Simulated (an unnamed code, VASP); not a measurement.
# InP in two plane-wave programs

Wanted: the spread between two codes on one cell, functional and k mesh.

Calculated with the unnamed code; plane waves, with VASP 6.6.1 beside it; zone-centre phonons at PBEsol with D3(BJ).

### 1. The structure

It takes space group F-43m (No. 216, cubic). Conventional cell: a = 5.825 Å, b = 5.825 Å, c = 5.825 Å, α = 90.00°, β = 90.00°, γ = 90.00°. In has 4 P at 2.52 Å nearest. Nearest to P lie 4 In at 2.52 Å. Farther neighbours are not listed.

### 2. VASP: zone-centre phonons, PBEsol with D3(BJ)

Second derivatives magnify differences that forces hide, and they need a tight electronic threshold.

Lines of VASP's logs that name or quote its potential files are left out.

Input file INCAR:

```
SYSTEM = InP
PREC = Accurate
ENCUT = 450
EDIFF = 1E-08
NELM = 100
ISMEAR = 0
SIGMA = 0.03
LREAL = .FALSE.
ALGO = Normal
GGA = PS
IVDW = 12
NBANDS = 15
LORBIT = 11
LWAVE = .FALSE.
LCHARG = .FALSE.
KPAR = 2
IBRION = 6
NFREE = 2
POTIM = 0.015
NSW = 1
ISIF = 2
```

Input file POSCAR:

```
InP
1.0
    0.0000000000      2.9124339539      2.9124339539
    2.9124339539      0.0000000000      2.9124339539
    2.9124339539      2.9124339539      0.0000000000
In P
1 1
Direct
    0.0000000000      0.0000000000      0.0000000000
    0.7500000000      0.7500000000      0.7500000000
```

Input file KPOINTS:

```
Automatic mesh
0
Gamma
6 6 6
0 0 0
```

The projector-augmented-wave data sets are In_d and P (PBE family, release 64).

On the command line:

```
> mpirun -np 2 vasp_std
```

Numbers of over 12 decimals in the logs are rounded to 6 here.

What it wrote:

```text
[banner, memory and clock lines left out]
running    2 mpi-ranks, on    1 nodes
 distrk:  each k-point on    1 cores,    2 groups
 distr:  one band on    1 cores,    1 groups

 POSCAR found type information on POSCAR InP
 POSCAR found :  2 types and       2 ions
|                                                                             |
|               ----> ADVICE to this user running VASP <----                  |
|                                                                             |
|     You enforced a specific xc type in the INCAR file but a different       |
|     [... a line on the potential file left out ...]
|     I HOPE YOU KNOW WHAT YOU ARE DOING!                                     |
|                                                                             |

 LDA part: xc-table for (Slater+PW92), standard interpolation
 POSCAR, INCAR and KPOINTS ok, starting setup
 FFT: planning ... GRIDC
 FFT: planning ... GRID_SOFT
 FFT: planning ... GRID
 WAVECAR not read
 entering main loop
       N       E                     dE             d eps       ncg     rms          rms(c)
DAV:   1     0.107928235290E+03    0.10793E+03   -0.77006E+03   487   0.119E+03
DAV:   2    -0.257772519926E+01   -0.11051E+03   -0.10688E+03   529   0.300E+02
DAV:   3    -0.937528166977E+01   -0.67976E+01   -0.67713E+01   627   0.763E+01
DAV:   4    -0.954775748704E+01   -0.17248E+00   -0.17244E+00   611   0.130E+01
DAV:   5    -0.955444372447E+01   -0.66862E-02   -0.66861E-02   698   0.213E+00    0.567E+00
DAV:   6    -0.917344481866E+01    0.38100E+00   -0.60090E-01   757   0.146E+01    0.332E+00
DAV:   7    -0.913636775285E+01    0.37077E-01   -0.15751E-01   696   0.380E+00    0.113E+00
DAV:   8    -0.913364315329E+01    0.27246E-02   -0.16058E-02   623   0.160E+00    0.357E-01
DAV:   9    -0.913383819855E+01   -0.19505E-03   -0.13148E-03   664   0.454E-01    0.164E-01
DAV:  10    -0.913389140812E+01   -0.53210E-04   -0.17487E-04   747   0.152E-01    0.109E-01
DAV:  11    -0.913391781551E+01   -0.26407E-04   -0.45621E-05   566   0.813E-02    0.420E-02
DAV:  12    -0.913391698223E+01    0.83328E-06   -0.63093E-06   634   0.319E-02    0.131E-02
DAV:  13    -0.913391699417E+01   -0.11934E-07   -0.66527E-07   571   0.485E-03    0.103E-02
DAV:  14    -0.913391704427E+01   -0.50097E-07   -0.10899E-07   627   0.380E-03    0.246E-03
DAV:  15    -0.913391705252E+01   -0.82573E-08   -0.13580E-08   430   0.122E-03
   1 F= -.97420175E+01 E0= -.97420175E+01  d E =-.692297E-16
[...]
2 F= -.97410718E+01 E0= -.97410718E+01  d E =-.185272E-12
[...]
3 F= -.97410717E+01 E0= -.97410717E+01  d E =-.187337E-12
[...]
4 F= -.97410691E+01 E0= -.97410691E+01  d E =-.187272E-12
 Finite differences progress:
  Degree of freedom:   2/  2
  Displacement:        1/  2
  Total:               3/  4
 bond charge predicted
       N       E                     dE             d eps       ncg     rms          rms(c)
DAV:   1    -0.913101600796E+01    0.19531E-02   -0.28428E-01  1387   0.234E+00    0.255E-01
DAV:   2    -0.913307151316E+01   -0.20555E-02   -0.23092E-02  1886   0.102E+00    0.750E-02
DAV:   3    -0.913298285460E+01    0.88659E-04   -0.39946E-04  1590   0.171E-01    0.353E-02
DAV:   4    -0.913296892117E+01    0.13933E-04   -0.90235E-05  1878   0.859E-02    0.122E-02
DAV:   5    -0.913296922948E+01   -0.30831E-06   -0.18761E-05  1688   0.309E-02    0.845E-03
DAV:   6    -0.913296921488E+01    0.14594E-07   -0.13802E-06  1812   0.110E-02    0.424E-03
DAV:   7    -0.913296916549E+01    0.49395E-07   -0.26101E-07  1737   0.476E-03    0.125E-03
DAV:   8    -0.913296916602E+01   -0.53296E-09   -0.59854E-08  1944   0.145E-03
   5 F= -.97410692E+01 E0= -.97410692E+01  d E =-.187542E-12
 Finite differences progress:
  Degree of freedom:   2/  2
  Displacement:        2/  2
  Total:               4/  4
```

From OUTCAR (step 2):

```text
ion  position               nearest neighbor table
   1  0.000  0.000  0.000-   2 2.52   2 2.52   2 2.52   2 2.52
   2  0.750  0.750  0.750-   1 2.52   1 2.52   1 2.52   1 2.52

  LATTYP: Found a face centered cubic cell.
 ALAT       =     5.8248679078

 Subroutine GETGRP returns: Found 24 space group operations
 (whereof 24 operations were pure point group operations)

The static configuration has the point symmetry T_d .

 Found     16 irreducible k-points:

   k-points           NKPTS =     16   k-points in BZ     NKDIM =     16   number of bands    NBANDS=     15

   dimension x,y,z NGX =    28 NGY =   28 NGZ =   28
   dimension x,y,z NGXF=    56 NGYF=   56 NGZF=   56

   ENCUT  =  450.0 eV  33.07 Ry    5.75 a.u.   7.12  7.12  7.12*2*pi/ulx,y,z

   NELECT =      18.0000    total number of electrons

 k-points in reciprocal lattice and weights: Automatic mesh
   0.00000000  0.00000000  0.00000000       0.005
   0.16666667  0.00000000  0.00000000       0.037
   0.33333333  0.00000000  0.00000000       0.037
   0.50000000  0.00000000  0.00000000       0.019
   0.16666667  0.16666667  0.00000000       0.028
   0.33333333  0.16666667  0.00000000       0.111
   0.50000000  0.16666667  0.00000000       0.111
  -0.33333333  0.16666667  0.00000000       0.111
  -0.16666667  0.16666667  0.00000000       0.056
[...]
-0.33333333  0.33333333  0.16666667       0.111
  -0.33333333  0.50000000  0.16666667       0.056

 Edisp (eV)   -0.60810

 average (electrostatic) potential at core
       1 -95.3136       2 -82.5463

 E-fermi :   5.4664

 k-point     1 :       0.0000    0.0000    0.0000
  band No.  band energies     occupation
    ...
      5      -8.7301      2.00000
      6      -6.3744      2.00000
      7       5.2768      2.00000
      8       5.3057      2.00000
      9       5.3328      2.00000
     10       6.0165      0.00000
     11       9.2971      0.00000
     12       9.3132      0.00000
     13       9.3310      0.00000
     14      13.7424      0.00000
    ...

 k-point     2 :       0.1667    0.0000    0.0000
  band No.  band energies     occupation
    ...
      5      -8.7295      2.00000
      6      -6.0488      2.00000
      7       3.0896      2.00000
      8       4.9579      2.00000
      9       4.9997      2.00000
     10       7.0797      0.00000
     11       9.7246      0.00000
     12       9.7578      0.00000
     13       9.7877      0.00000
     14      13.8761      0.00000
    ...

 k-point     3 :       0.3333    0.0000    0.0000
  band No.  band energies     occupation
    ...
      5      -8.7221      2.00000
      6      -5.2058      2.00000
      7       0.6396      2.00000
      8       4.4672      2.00000
      9       4.5157      2.00000
     10       6.8916      0.00000
     11      10.0621      0.00000
     12      10.1313      0.00000
     13      11.5230      0.00000
     14      14.0437      0.00000
    ...

 Edisp (eV)   -0.60810

  Total       0.00173     0.00450     0.00450     0.00000    -0.13379     0.00000
  in kB       0.05609     0.14580     0.14580     0.00000    -4.33832     0.00000
  external pressure =        0.12 kB  Pullay stress =        0.00 kB

  energy-cutoff  :      450.00
  volume of cell :       49.41
      direct lattice vectors                 reciprocal lattice vectors
     0.000000000  2.912433954  2.912433954    -0.171677713  0.171677713  0.171677713
     2.912433954  0.000000000  2.912433954     0.171677713 -0.171677713  0.171677713
     2.912433954  2.912433954  0.000000000     0.171677713  0.171677713 -0.171677713

 POSITION                                       TOTAL-FORCE (eV/Angst)
 -----------------------------------------------------------------------------------
      0.00000      0.00000      0.00000        -0.126424      0.000000      0.000000
      4.35365      4.36865      4.36865         0.126424      0.000000      0.000000
 -----------------------------------------------------------------------------------
    total drift:                               -0.000021     -0.000000      0.000000

  FREE ENERGIE OF THE ION-ELECTRON SYSTEM (eV)
  ---------------------------------------------------
  free  energy   TOTEN  =        -9.7410691732 eV

  energy  without entropy=       -9.7410691732  energy(sigma->0) =       -9.74106917

 Eigenvectors and eigenvalues of the dynamical matrix
 ----------------------------------------------------

   1 f  =    9.188252 THz    57.731492 2PiTHz  306.487106 cm-1    37.999541 meV
             X         Y         Z           dx          dy          dz
      0.000000  0.000000  0.000000     0.000000    0.460686    0.000000
      4.368651  4.368651  4.368651     0.000000   -0.887563    0.000000

   2 f  =    9.188252 THz    57.731492 2PiTHz  306.487106 cm-1    37.999541 meV
             X         Y         Z           dx          dy          dz
      0.000000  0.000000  0.000000    -0.460686    0.000000    0.000000
      4.368651  4.368651  4.368651     0.887563    0.000000    0.000000

   3 f  =    9.188252 THz    57.731492 2PiTHz  306.487106 cm-1    37.999541 meV
             X         Y         Z           dx          dy          dz
      0.000000  0.000000  0.000000     0.000000    0.000000   -0.460686
      4.368651  4.368651  4.368651     0.000000    0.000000    0.887563

   4 f/i=    0.002464 THz     0.015479 2PiTHz    0.082174 cm-1     0.010188 meV
             X         Y         Z           dx          dy          dz
      0.000000  0.000000  0.000000     0.887563    0.000000    0.000000
      4.368651  4.368651  4.368651     0.460686    0.000000    0.000000

   5 f/i=    0.002464 THz     0.015479 2PiTHz    0.082174 cm-1     0.010188 meV
             X         Y         Z           dx          dy          dz
      0.000000  0.000000  0.000000     0.000000   -0.887563    0.000000
      4.368651  4.368651  4.368651     0.000000   -0.460686    0.000000

   6 f/i=    0.002464 THz     0.015479 2PiTHz    0.082174 cm-1     0.010188 meV
             X         Y         Z           dx          dy          dz
      0.000000  0.000000  0.000000     0.000000    0.000000    0.887563
      4.368651  4.368651  4.368651     0.000000    0.000000    0.460686

 ELASTIC MODULI CONTR FROM IONIC RELAXATION (kBar)
 Direction    XX          YY          ZZ          XY          YZ          ZX
 --------------------------------------------------------------------------------
 XX          -0.0000     -0.0000     -0.0000      0.0000      0.0000     -0.0000
 YY          -0.0000     -0.0000     -0.0000      0.0000      0.0000     -0.0000
 ZZ          -0.0000     -0.0000     -0.0000      0.0000      0.0000     -0.0000
 XY           0.0000      0.0000      0.0000   -306.8001      0.0000      0.0000
 YZ           0.0000      0.0000      0.0000      0.0000   -306.8001      0.0000
 ZX          -0.0000     -0.0000     -0.0000      0.0000      0.0000   -306.8001
 --------------------------------------------------------------------------------

 total charge
# of ion       s       p       d       tot
------------------------------------------
    1        0.829   0.797   9.904  11.530
    2        1.025   1.492   0.000   2.517
--------------------------------------------------
tot          1.853   2.290   9.904  14.047

[... 3 further parts left out ...]
```

CONTCAR:

```
InP
   1.00000000000000
     0.0000000000000000    2.9124339538999999    2.9124339538999999
     2.9124339538999999    0.0000000000000000    2.9124339538999999
     2.9124339538999999    2.9124339538999999    0.0000000000000000
  In              P
     1     1
Direct
     0.0000000000000000    0.0000000000000000    0.0000000000000000
     0.7525751656925840    0.7474248343074162    0.7474248343074162
```

### 3. The unnamed code: zone-centre phonons, PBEsol with D3(BJ)

The unnamed code runs on its default PAW (the set named soft_2) files.

The same cell, functional, mesh and smearing now go to the unnamed code, which takes its cutoff from its data sets.

Input file input.yaml:

```yaml
crystal:
  lattice:
    - [0.0, 2.9124339539, 2.9124339539]
    - [2.9124339539, 0.0, 2.9124339539]
    - [2.9124339539, 2.9124339539, 0.0]
  atoms:
    - { symbol: In, position: [0.0, 0.0, 0.0] }
    - { symbol: P, position: [0.75, 0.75, 0.75] }
hamiltonian:
  xc: pbesol
  pseudopotentials: { kind: paw }
  dispersion: d3bj
kpoints:
  mp_grid: { grid: [6, 6, 6] }
scf:
  occupations: { method: gaussian, width: 0.03 }
phonons:
  method: dfpt
  qpoints: [[0, 0, 0]]
```

On the command line:

```
> dft run input.yaml --threads 4 --pin off --max-ram 9216MiB --backend cpu --events-out ev --progress --plain --runs-dir out
```

What it wrote:

```text
zone centre: on kpoints.mp_grid the ground state, and the responses unless they are solved on pairs of k-points, stand on 30 of the mesh's 216 k-points, reduced under 8 symmetry operations, with k and −k counted as one. Each operation leaves every solved displacement unchanged or reverses it
Engine: dft, aarch64-unknown-linux-gnu
Pseudopotentials: kind: paw
Pseudopotential: In, paw, valence charge 13, recommended cutoff 420 eV (normal), In.paw
Pseudopotential: P, paw, valence charge 5, recommended cutoff 420 eV (normal), P.paw
Functional definition: PBEsol
  exchange = pbesol_x
  correlation = pbesol_c
Crystal: 2 atoms, lattice volume = 49.408 Å³
Basis set: ecut = 420 eV, 941 PW (Γ), exchange–correlation on 60×60×60 points (8 copies of the dense FFT grid, shifted against one another)
Bands: 13, of which v1, the nominal top of the filled ones, is band 9 counted from 1 (8 counted from 0)
Symmetry: 24 space group operations
k-points: 30 of 216 (irreducible under 8 space group operations, time reversal used)
Non-local potential: In, projectors of the file, l = 0: 2, l = 1: 2, l = 2: 2, l = 3: 2
Non-local potential: P, projectors of the file, l = 0: 2, l = 1: 2, l = 2: 2
PAW form: soft (Blöchl's): semilocal exchange-correlation on the pseudo side does not see the compensation charge
PAW frozen core: In, regenerated for the run's functional, and the local potential with it (the file was generated under x = pbe(κ = 0.804, μ = 0.219515), c = pbe(β = 0.066725))
PAW frozen core: P, regenerated for the run's functional, and the local potential with it (the file was generated under x = pbe(κ = 0.804, μ = 0.219515), c = pbe(β = 0.066725))
PAW one-centre angular grid: In, 590 points (default); XC on 64 Gauss nodes
PAW one-centre angular grid: P, 110 points (default); XC on 64 Gauss nodes
Initial density: superposition of atomic densities (neutral atoms: chi_scale 0, normalization atom), corrected by the library's trained network
Initial wavefunctions: pseudopotential atomic-orbital guess
Functional: x = pbesol(κ = 0.804, μ = 0.123457), c = pbesol(β = 0.046)
SCF iter   1: F=—  HF=-6266.462351 eV  |F-HF|=—  |Δ(HF+E_count)|=         —  Δρ=5.11e-3  dr2=2.26e-2  ethr=1.77e-3  ⟨swp⟩=6.6  Hψ=2667  notcnv=0
preconditioner: auto → none  [insulator: Δε(μ)=0.673 eV  Ē_g=14.707 eV  σ=0.030 eV  W_gap=1.00  n_scr=14 (ndim 8)  ℏωp=22.4 eV  f_vac=0.017  D(μ)=0.00/eV (n_scr^D=0)  ε∞_Penn≈3.3]
SCF iter   2: F=—  HF=-6266.453823 eV  |F-HF|=—  |Δ(HF+E_count)|=   8.53e-3  Δρ=1.76e-3  dr2=1.35e-3  ethr=1.26e-4  ⟨swp⟩=3.2  Hψ=925  notcnv=0
SCF iter   3: F=—  HF=-6266.453466 eV  |F-HF|=—  |Δ(HF+E_count)|=   3.57e-4  Δρ=4.74e-4  dr2=1.30e-4  ethr=7.52e-6  ⟨swp⟩=2.0  Hψ=734  notcnv=0
SCF iter   4: F=—  HF=-6266.453475 eV  |F-HF|=—  |Δ(HF+E_count)|=   9.24e-6  Δρ=2.01e-4  dr2=1.42e-5  ethr=7.20e-7  ⟨swp⟩=2.2  Hψ=489  notcnv=0
SCF iter   5: F=—  HF=-6266.453487 eV  |F-HF|=—  |Δ(HF+E_count)|=   1.16e-5  Δρ=2.89e-5  dr2=4.11e-7  ethr=7.88e-8  ⟨swp⟩=2.4  Hψ=520  notcnv=0
SCF iter   6: F=—  HF=-6266.453483 eV  |F-HF|=—  |Δ(HF+E_count)|=   3.61e-6  Δρ=4.77e-6  dr2=7.81e-9  ethr=2.28e-9  ⟨swp⟩=2.9  Hψ=716  notcnv=0
SCF iter   7: F=—  HF=-6266.453483 eV  |F-HF|=—  |Δ(HF+E_count)|=   4.57e-9  Δρ=5.10e-7  dr2=1.20e-10  ethr=4.34e-11  ⟨swp⟩=2.3  Hψ=591  notcnv=0
SCF iter   8: F=—  HF=-6266.453483 eV  |F-HF|=—  |Δ(HF+E_count)|=  1.82e-12  Δρ=2.40e-7  dr2=2.53e-11  ethr=1.00e-12  ⟨swp⟩=8.3  Hψ=2307  notcnv=0
SCF iter   9: F=-6266.453483 eV  HF=-6266.453483 eV  |F-HF|=0.00e0  |Δ(HF+E_count)|=  1.00e-11  Δρ=1.08e-8  dr2=7.56e-14  ethr=1.00e-12  ⟨swp⟩=5.9  Hψ=1638  notcnv=0
SCF 1 converged in 9 iterations: F = -6266.453483 eV  dr2 = 7.56e-14
  greatest PAW one-centre occupation: 0.981 electrons in one spin orbital (limit 2), on the In atom at site 0 (counted from 0), in its partial waves of l = 2
DFPT response loops at Γ: preconditioner auto → none (the input reference at scf.mixing.eps_inf says where Resta's filter doesn't serve); β = 0.50; Broyden in place of MSR1
SCF converged after 9 iterations
Free energy (F): -6266.453483 eV
Harris-Foulkes:  -6266.453483 eV  (|F-HF|=0.00e0)
Internal energy: -6266.453483 eV  (E = F + TS)
E sigma→0 (E₀):  -6266.453483 eV
Fermi energy:    7.496365 eV
--- Per-component energies (eV) ---
  E_band       = -50.411437
  E_kinetic    = 314.332335
  E_local      = -1387.865502  (includes V_loc(G=0)·N_el)
  E_nonlocal   = 402.885911
  E_hartree    = 546.368961
  E_xc         = -274.464213
  E_vxc        = -160.629304  (∫ρ·V_xc dr)
  E_paw        = -4639.104295  (= ΣΔE_a)
  E_vpaw       = -311.872827  (= ΣTr[D̂ρ^β])
  E_aug_tail   = 0.000029  (compensation charges beyond the density's cutoff)
  E_ewald      = -1228.280431
  E_disp       = -0.608277  (pairwise vdW)
  E_core_change = 0.281999  (= ΣΔE_core)
  E_smearing   = -0.000000  (= −TS)
  E_closure    = 0.000000  (closes the sum)
  Σ components = -6266.453483   (vs F -6266.453483, Δ=0.00e0)
--- Band table (eV; the first three rows and the last of 30) ---
  k-point 0: bands = [... 5 lower, -4.5374, 7.1391, 7.1391, 7.1391, 7.8522, 11.1434, 11.1434, 11.1434]
  k-point 1: bands = [... 5 lower, -4.2117, 4.9083, 6.8190, 6.8190, 8.9224, 11.5683, 11.5974, 11.5974]
  k-point 2: bands = [... 5 lower, -3.3668, 2.4553, 6.3278, 6.3278, 8.7421, 11.9337, 11.9337, 13.3568]
  k-point 29: bands = [... 5 lower, -1.9732, 1.3545, 4.2105, 4.2242, 10.3027, 10.7214, 13.8939, 14.1489]
--- Phonons (Γ-DFPT): 2 representative perturbations + reference, on 30 of 216 k-points (Σ response iterations 6) ---
  k mesh reduced under 8 symmetry operations, with k and −k counted as one. Each operation leaves every solved displacement unchanged or reverses it
  ASR residual: 2.771e-5 → 0.000e0 eV/Å²; symmetrization residual: 5.598e-6 eV/Å²
  pairwise dispersion correction: d3bj (s6 = 1.0, s8 = 2.9491, a1 = 0.4466, a2_bohr = 6.1742), with the weights of each atom's references fixed at the reference crystal's, and the forces and stress that the weights' published response gives there kept as a pressure on the atom's counted neighbours (hamiltonian.dispersion)
  ASR residual per site (eV/Å²): 2.77e-5 1.82e-5
  Γ frequencies (cm⁻¹): 0.00 0.00 0.00 307.47 307.47 307.47
  non-analytic LO–TO correction: not included (Born effective charges unavailable; polar crystals: no LO–TO splitting at Γ)
--- Phonons (arbitrary-q DFPT): 1 explicit q-point ---
  q = [0, 0, 0] (of the zone-centre solve; hermiticity 1.32e-6, symmetrization 7.04e-14): -0.00 -0.00 0.00 307.47 307.47 307.47
  sum rule: each row above includes the acoustic sum rule's correction from the zone centre's row sums; it moved no ω² by more than (0.40 cm⁻¹)²
```

Elapsed: 4.2 s, on 4 threads of Arm Neoverse N1, shared host; peak memory 0.39 GiB; 13 s of CPU time.

### 4. Differences

Known differences besides the PAW data sets themselves: the cutoff is 420 eV in the unnamed code and 450 eV in VASP; the unnamed code makes its cores anew for this functional, VASP keeps those of its PBE data sets; VASP leaves aspherical gradient terms in its spheres out (LASPH is not set), the unnamed code keeps them; the unnamed code takes the dispersion share of the force constants at frozen C6 weights, VASP differentiates the full forces; VASP uses finite displacements, the unnamed code perturbation theory. Total energies have different zeros and are not compared.

Compared:

```csv
quantity,unnamed code,VASP,difference
mode 4 to 6 (cm⁻¹),307.5,306.5,+0.32 %
```

### 5. Summary of results

| Quantity | Value |
| --- | --- |
| difference in mode 4 to 6 (zone-centre phonons, PBEsol with D3(BJ)) | 0.32 % |

In words: The difference in mode 4 to 6 is 0.32 % (zone-centre phonons, PBEsol with D3(BJ)), within the 3 % picked in this series as the mark of a large difference. Differences of this kind measure data sets and numerical settings, not the functional's error against experiment.

[Lines on the potential files, build, host, timing and source positions are cut from VASP's logs without a mark.]

[Logs are printed without paths, hosts, clocks, repeated set-up lines and the standing remarks that a program may print on its own settings, such as how far it seeks lower states.]

[Hosts, paths, dates, database ids (printed as entryN), source tags and the programs' standing remarks are cut or masked in the printed files.]
